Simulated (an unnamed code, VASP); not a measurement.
**TiNi: VASP beside the unnamed code**

Aim: how closely do two programs agree when they are given the same cell, functional and k mesh? The cell is taken from a series of VASP runs on this material, whose earlier steps may have relaxed, scaled or displaced it; both programs get it as it stands.

Method: plane waves, with VASP 6.6.1 beside it; relaxation of cell and atoms at LDA and relaxation of cell and atoms at RPBE, in the unnamed code.

## Step 1: The structure

It takes space group Pm-3m (No. 221, cubic). The conventional cell has a = 2.937 Å, b = 2.937 Å, c = 2.937 Å, α = 90.00°, β = 90.00°, γ = 90.00°. Ni has 8 Ti at 2.54 Å nearest. Nearest to Ti lie 8 Ni at 2.54 Å. Farther neighbours are not listed.

## Step 2: unnamed code: relaxation of cell and atoms, LDA

The unnamed code runs on its default PAW (the set named soft_2) files.

The relaxed volume is the usual yardstick between codes: its relative difference is about their pressure difference at one cell divided by the bulk modulus.

Input file input.yaml:

```yaml
crystal:
  lattice:
    - [2.9372708168, 0.0, 0.0]
    - [0.0, 2.9372708168, 0.0]
    - [0.0, 0.0, 2.9372708168]
  atoms:
    - { symbol: Ni, position: [0.0, 0.0, 0.0], spin: 1.0 }
    - { symbol: Ti, position: [0.5, 0.5, 0.5], spin: 1.0 }
hamiltonian:
  xc: lda
  pseudopotentials: { kind: paw }
magnetization:
  spin_polarized: true
kpoints:
  mp_grid: { grid: [10, 10, 10] }
scf:
  occupations: { method: methfessel_paxton, width: 0.1 }
relax:
  f_tol: 0.01
  max_steps: 60
  cell: { stress_tol: 0.05 }
output:
  forces: true
  stress: true
```

Started as:

```
$ dft run input.yaml --threads 4 --pin off --max-ram 9216MiB --backend cpu --events-out ev --progress --plain --runs-dir out
```

Numbers of over 12 decimals in the logs are rounded to 6 here.

The log of the run:

```text
Engine: dft, aarch64-unknown-linux-gnu
Pseudopotentials: kind: paw
Pseudopotential: Ni, paw, valence charge 18, recommended cutoff 420 eV (normal), Ni.paw
Pseudopotential: Ti, paw, valence charge 12, recommended cutoff 420 eV (normal), Ti.paw
Functional definition: SPW92
  exchange = slater_x
  correlation = pw_c
Crystal: 2 atoms, lattice volume = 25.341 Å³
Basis set: ecut = 420 eV, 485 PW (Γ)
Bands: 20, of which v1, the nominal top of the filled ones, is band 15 counted from 1 (14 counted from 0)
Symmetry: 48 space group operations
Space group: Pm-3m (ITA 221), of the structure as read, at distance tolerance 2.9e-5 Å
Magnetic group: BNS 221.92 (UNI 1594), of the structure as read, at distance tolerance 2.9e-5 Å
k-points: 56 of 1000
Non-local potential: Ni, projectors of the file, l = 0: 3, l = 1: 2, l = 2: 3, l = 3: 1
Non-local potential: Ti, projectors of the file, l = 0: 3, l = 1: 2, l = 2: 3, l = 3: 1
PAW form: soft (Blöchl's): semilocal exchange-correlation on the pseudo side does not see the compensation charge
PAW frozen core: Ni, regenerated for the run's functional, and the local potential with it (the file was generated under x = pbe(κ = 0.804, μ = 0.219515), c = pbe(β = 0.066725))
PAW frozen core: Ti, regenerated for the run's functional, and the local potential with it (the file was generated under x = pbe(κ = 0.804, μ = 0.219515), c = pbe(β = 0.066725))
PAW one-centre angular grid: Ni, 590 points (default); XC on 64 Gauss nodes
PAW one-centre angular grid: Ti, 590 points (default); XC on 64 Gauss nodes
Initial density: superposition of atomic densities (chi_scale 0.1, normalization cell)
Starting moments: Σ|m| = 2 μB on 2 of 2 sites
Initial wavefunctions: pseudopotential atomic-orbital guess
Functional: x = slater, c = lda
SCF iter   1: F=—  HF=-8223.847384 eV  |F-HF|=—  |Δ(HF+E_count)|=         —  Δρ=7.20e-2 (↑7.20e-2 ↓3.59e-2)  dr2=1.63e0  dr2_m=2.45e-1  M=1.333 μB ∫|m|=1.333 μB  β_m=0.30  ethr=3.10e-3  ⟨swp⟩=3.8  Hψ=8320  notcnv=0
Mixer restart at iter 1: flushing history
preconditioner: auto → none  [metal: Δε(μ)=0.010 eV  Ē_g=5.701 eV  σ=0.100 eV  W_gap=0.05  n_scr=6 (ndim 8)  ℏωp=27.6 eV  f_vac=0.000  D(μ)=2.46/eV (n_scr^D=26)  sad-step TF]
SCF iter   2: F=—  HF=-8223.262011 eV  |F-HF|=—  |Δ(HF+E_count)|=   5.85e-1  Δρ=4.15e-2 (↑4.15e-2 ↓3.68e-2)  dr2=8.38e-1  dr2_m=2.11e-1  M=1.172 μB ∫|m|=1.172 μB  β_m=0.39  ethr=3.10e-3  ⟨swp⟩=2.3  Hψ=4159  notcnv=0  defer=35
SCF iter   3: F=—  HF=-8223.695876 eV  |F-HF|=—  |Δ(HF+E_count)|=   4.34e-1  Δρ=2.99e-2 (↑2.99e-2 ↓1.74e-2)  dr2=1.15e-1  dr2_m=9.91e-2  M=1.141 μB ∫|m|=1.142 μB  β_m=0.39  ethr=2.79e-3  ⟨swp⟩=3.0  Hψ=4104  notcnv=0  defer=35
SCF iter   4: F=—  HF=-8224.252386 eV  |F-HF|=—  |Δ(HF+E_count)|=         —  Δρ=7.91e-2 (↑5.78e-2 ↓7.91e-2)  dr2=1.40e-1  dr2_m=1.07e0  M=0.149 μB ∫|m|=0.165 μB  β_m=0.39  ethr=3.83e-4  ⟨swp⟩=2.6  Hψ=4142  notcnv=0  defer=34
Mixer restart at iter 4: flushing history
SCF iter   5: F=—  HF=-8224.414260 eV  |F-HF|=—  |Δ(HF+E_count)|=   1.62e-1  Δρ=5.43e-2 (↑5.43e-2 ↓3.62e-2)  dr2=1.07e-1  dr2_m=4.58e-1  M=0.102 μB ∫|m|=0.117 μB  β_m=0.61  ethr=3.83e-4  ⟨swp⟩=2.7  Hψ=4133  notcnv=0  defer=34
SCF iter   6: F=—  HF=-8224.695480 eV  |F-HF|=—  |Δ(HF+E_count)|=   2.81e-1  Δρ=7.45e-2 (↑4.50e-2 ↓7.45e-2)  dr2=2.55e0  dr2_m=7.33e-2  M=0.065 μB ∫|m|=0.068 μB  β_m=0.34  ethr=3.56e-4  ⟨swp⟩=2.7  Hψ=5541  notcnv=0  defer=22  recentre
SCF iter   7: F=—  HF=-8224.443241 eV  |F-HF|=—  |Δ(HF+E_count)|=   2.52e-1  Δρ=1.40e-2 (↑1.26e-2 ↓1.40e-2)  dr2=1.07e-3  dr2_m=4.09e-2  M=0.041 μB ∫|m|=0.046 μB  β_m=0.46  ethr=3.56e-4  ⟨swp⟩=2.7  Hψ=5371  notcnv=0  defer=16
SCF iter   8: F=—  HF=-8224.454805 eV  |F-HF|=—  |Δ(HF+E_count)|=   1.16e-2  Δρ=1.86e-3 (↑1.47e-3 ↓1.86e-3)  dr2=1.82e-3  dr2_m=7.54e-5  M=0.003 μB ∫|m|=0.006 μB  β_m=0.57  ethr=3.58e-6  ⟨swp⟩=2.1  Hψ=4405  notcnv=0  defer=16
SCF iter   9: F=—  HF=-8224.455144 eV  |F-HF|=—  |Δ(HF+E_count)|=   3.38e-4  Δρ=3.15e-4 (↑1.58e-4 ↓3.15e-4)  dr2=1.29e-5  dr2_m=9.46e-6  M=-0.000 μB ∫|m|=0.001 μB  β_m=0.58  ethr=3.58e-6  ⟨swp⟩=2.0  Hψ=3014  notcnv=0  defer=18
SCF iter  10: F=—  HF=-8224.455144 eV  |F-HF|=—  |Δ(HF+E_count)|=   5.64e-7  Δρ=7.81e-5 (↑7.81e-5 ↓3.58e-5)  dr2=1.26e-6  dr2_m=6.56e-7  M=-0.000 μB ∫|m|=0.000 μB  β_m=0.79  ethr=4.31e-8  ⟨swp⟩=2.3  Hψ=3235  notcnv=0  defer=17
SCF iter  11: F=—  HF=-8224.449038 eV  |F-HF|=—  |Δ(HF+E_count)|=         —  Δρ=1.80e-4 (↑1.80e-4 ↓1.74e-4)  dr2=1.95e-5  dr2_m=7.26e-9  M=0.000 μB ∫|m|=0.000 μB  β_m=0.79  ethr=4.19e-9  ⟨swp⟩=2.2  Hψ=3451  notcnv=0  defer=17
Mixer restart at iter 11: flushing history
iteration 11: the input's own smearing fills from here on; a Gaussian of 0.1 eV has filled iterations ahead of it
SCF iter  12: F=—  HF=-8224.449053 eV  |F-HF|=—  |Δ(HF+E_count)|=   1.56e-5  S|Δr|=    0.00e0  Δρ=5.29e-4 (↑5.26e-4 ↓5.29e-4)  dr2=1.85e-4  dr2_m=1.46e-9  M=0.000 μB ∫|m|=0.000 μB  β_m=0.34  ethr=4.19e-9  ⟨swp⟩=3.1  Hψ=4544  notcnv=0  defer=17  recentre
SCF iter  13: F=—  HF=-8224.449040 eV  |F-HF|=—  |Δ(HF+E_count)|=   1.30e-5  S|Δr|=    0.00e0  Δρ=3.48e-4 (↑3.48e-4 ↓3.45e-4)  dr2=9.74e-5  dr2_m=3.61e-9  M=0.000 μB ∫|m|=0.000 μB  β_m=0.31  ethr=4.19e-9  ⟨swp⟩=3.0  Hψ=4490  notcnv=0  defer=17
SCF iter  14: F=—  HF=-8224.449033 eV  |F-HF|=—  |Δ(HF+E_count)|=   7.48e-6  S|Δr|=    0.00e0  Δρ=3.52e-5 (↑3.36e-5 ↓3.52e-5)  dr2=2.99e-7  dr2_m=2.05e-9  M=0.000 μB ∫|m|=0.000 μB  β_m=0.43  ethr=4.19e-9  ⟨swp⟩=2.0  Hψ=3959  notcnv=0  defer=17
SCF iter  15: F=—  HF=-8224.449033 eV  |F-HF|=—  |Δ(HF+E_count)|=   1.16e-7  S|Δr|=    0.00e0  Δρ=5.49e-6 (↑4.06e-6 ↓5.49e-6)  dr2=1.81e-8  dr2_m=3.57e-10  M=0.000 μB ∫|m|=0.000 μB  β_m=0.60  ethr=3.33e-10  ⟨swp⟩=3.6  Hψ=6277  notcnv=0
SCF iter  16: F=—  HF=-8224.449033 eV  |F-HF|=—  |Δ(HF+E_count)|=   1.10e-9  S|Δr|=    0.00e0  Δρ=2.77e-6 (↑1.77e-6 ↓2.77e-6)  dr2=3.83e-9  dr2_m=1.29e-10  M=0.000 μB ∫|m|=0.000 μB  β_m=0.75  ethr=6.03e-11  ⟨swp⟩=2.5  Hψ=4601  notcnv=0
SCF iter  17: F=-8224.449033 eV  HF=-8224.449033 eV  |F-HF|=4.91e-11  |Δ(HF+E_count)|=  2.35e-10  S|Δr|=    0.00e0  Δρ=5.31e-7 (↑5.31e-7 ↓2.76e-7)  dr2=5.06e-11  dr2_m=2.67e-11  M=0.000 μB ∫|m|=0.000 μB  ethr=1.28e-11  ⟨swp⟩=2.4  Hψ=4504  notcnv=0
WARN: the starting moments were not kept: the SCF closed with an absolute magnetisation of 6.8e-6 μB, where they sum to 2 μB in size (2 sites). That is at most 0.1 of that sum. Measured as dr2_m measures the in/out step, that magnetisation stands 2.5e-11 eV from none, at or under the dr2_threshold of 1.0e-7 eV: it is no larger than a step whose dr2_m would equal this threshold. The system may hold no moment; this SCF [...]
SCF 1 converged in 17 iterations: F = -8224.449033 eV  dr2 = 5.06e-11
  greatest PAW one-centre occupation: 1.001 electrons in one spin orbital (limit 2), on the Ni atom at site 0 (counted from 0), in its partial waves of l = 1
relax step   1: F+E_penalty+E_count = -8224.44903274 eV  Δ(F+E_penalty+E_count) = +0.000e0 eV  max|allowed force component| = 3.290e-29 eV/Å  Δτ_max = 0.0000 Å  P = +0.063 GPa  Ω = 25.341 Å³  (17 SCF iters, dr2 threshold 1.00e-7 eV, accepted)
[...]
relax step   2: F+E_penalty+E_count = -8224.44903019 eV  Δ(F+E_penalty+E_count) = +2.550e-6 eV  max|allowed force component| = 7.396e-30 eV/Å  Δτ_max = 0.0000 Å  P = +0.007 GPa  Ω = 25.349 Å³  energy of the carried Pulay correction = -4.154e-6 eV  (7 SCF iters, dr2 threshold 9.82e-9 eV, accepted)
[...]
relax step   3: F+E_penalty+E_count = -8224.44903019 eV  Δ(F+E_penalty+E_count) = -4.402e-10 eV  max|allowed force component| = 1.269e-29 eV/Å  Δτ_max = 0.0000 Å  P = +0.007 GPa  Ω = 25.349 Å³  stress off target by 6.86e-3 GPa  SCF on the basis re-selected at this cell (its energy is not comparable with the rows above)  (3 SCF iters)
basis re-selected at this cell: Δ(F+E_penalty+E_count) = -4.402e-10 eV, ΔP = +0.000 GPa vs the last step (what re-selecting the basis moved, of the pressure what is left beyond the Pulay correction that the steps carried, after the strain that the cell walked since its last selection, with what the two solves' SCF thresholds leave and, on support functions, any second-order correction that the steps lacked; it is no  [...]
SCF converged after 3 iterations
Stability not checked: this state was not tested for a lower state beside it, because cold or Methfessel-Paxton smearing, or corrected tetrahedra, fill the levels in a way that the test cannot read (fill_not_monotonic; see scf.lower_state_search)
Magnetization: -0.0000 μB (15.0000 up, 15.0000 down)
Absolute magnetization: 0.0000 μB (∫|ρ↑−ρ↓|, with the PAW one-centre terms)
Spin contamination: 0.0000 ħ² per cell (⟨S²⟩ above its minimum at these occupations)
Per-site moments (μB) at R_I (Å): [(-6.825704895270108e-7, 1.049400), (-4.3317088626825634e-6, 1.049400)]
Free energy (F): -8224.449030 eV
Harris-Foulkes:  -8224.449030 eV  (|F-HF|=1.82e-12)
Internal energy: -8224.448806 eV  (E = F + TS)
E sigma→0 (E₀):  -8224.448974 eV
Entropy (-TS):   -0.000224 eV (-0.112 meV/atom)
Fermi energy:    17.176774 eV
Step filling:    the computed levels leave a gap of 0.0000 eV = 0.0 smearing widths at the electron count; against every level under it full and every level over it empty, smearing changes F+E_penalty+E_count by -0.761 meV and its σ→0 estimate by -0.705 meV
--- Per-component energies (eV) ---
  E_band       = -422.149162
  E_kinetic    = 559.481910
  E_local      = -4468.754701  (includes V_loc(G=0)·N_el)
  E_nonlocal   = 647.461800
  E_hartree    = 1884.004829
  E_xc         = -183.300779
  E_vxc        = -233.828147  (∫ρ·V_xc dr)
  E_paw        = -2560.488957  (= ΣΔE_a)
  E_vpaw       = -694.520089  (= ΣTr[D̂ρ^β])
  E_aug_tail   = 0.000561  (compensation charges beyond the density's cutoff)
  E_ewald      = -4103.613540
  E_core_change = 0.760071  (= ΣΔE_core)
  E_smearing   = -0.000224  (= −TS)
  E_closure    = -0.000000  (closes the sum)
  Σ components = -8224.449030   (vs F -8224.449030, Δ=0.00e0)
--- Forces (eV/Å), atoms counted from 1 ---
  atom   1  Ni     0.00000000     0.00000000    -0.00000000
  atom   2  Ti    -0.00000000     0.00000000    -0.00000000
  max |Σ_I F_I| component: 2.51e-29 eV/Å
--- Stress (GPa, compression-positive) ---
        0.006860      -0.000000       0.000000
       -0.000000       0.006860      -0.000000
        0.000000      -0.000000       0.006860
  P = ⅓ Tr σ = 0.0069 GPa (0.069 kbar)
--- Relaxed structure (2 steps of the walk, 2 accepted, 1 SCFs on fresh bases) ---
  F+E_penalty+E_count = -8224.44903019 eV   max|allowed force component| = 1.269e-29 eV/Å   (the final SCF, on the basis selected at the relaxed cell)
  cell:  # Å, volume = 25.3489 Å³
    - [2.937558, 0, 0]
    - [0, 2.937558, 0]
    - [0, 0, 2.937558]
  atoms:
    - { symbol: Ni, position: [0.0, 0, 0] }
    - { symbol: Ti, position: [0.5, 0.5, 0.5] }
```

Run time: 2.9 s. Hardware: 4 threads of Arm Neoverse V2, shared host; peak memory 0.35 GiB.

(Continued in part 2 of 2.)

[Lines on the potential files, build, host, timing and source positions are cut from VASP's logs without a mark.]

[Logs are printed without paths, hosts, clocks, repeated set-up lines and the standing remarks that a program may print on its own settings, such as how far it seeks lower states.]

[Hosts, paths, dates, database ids (printed as entryN), source tags and the programs' standing remarks are cut or masked in the printed files.]
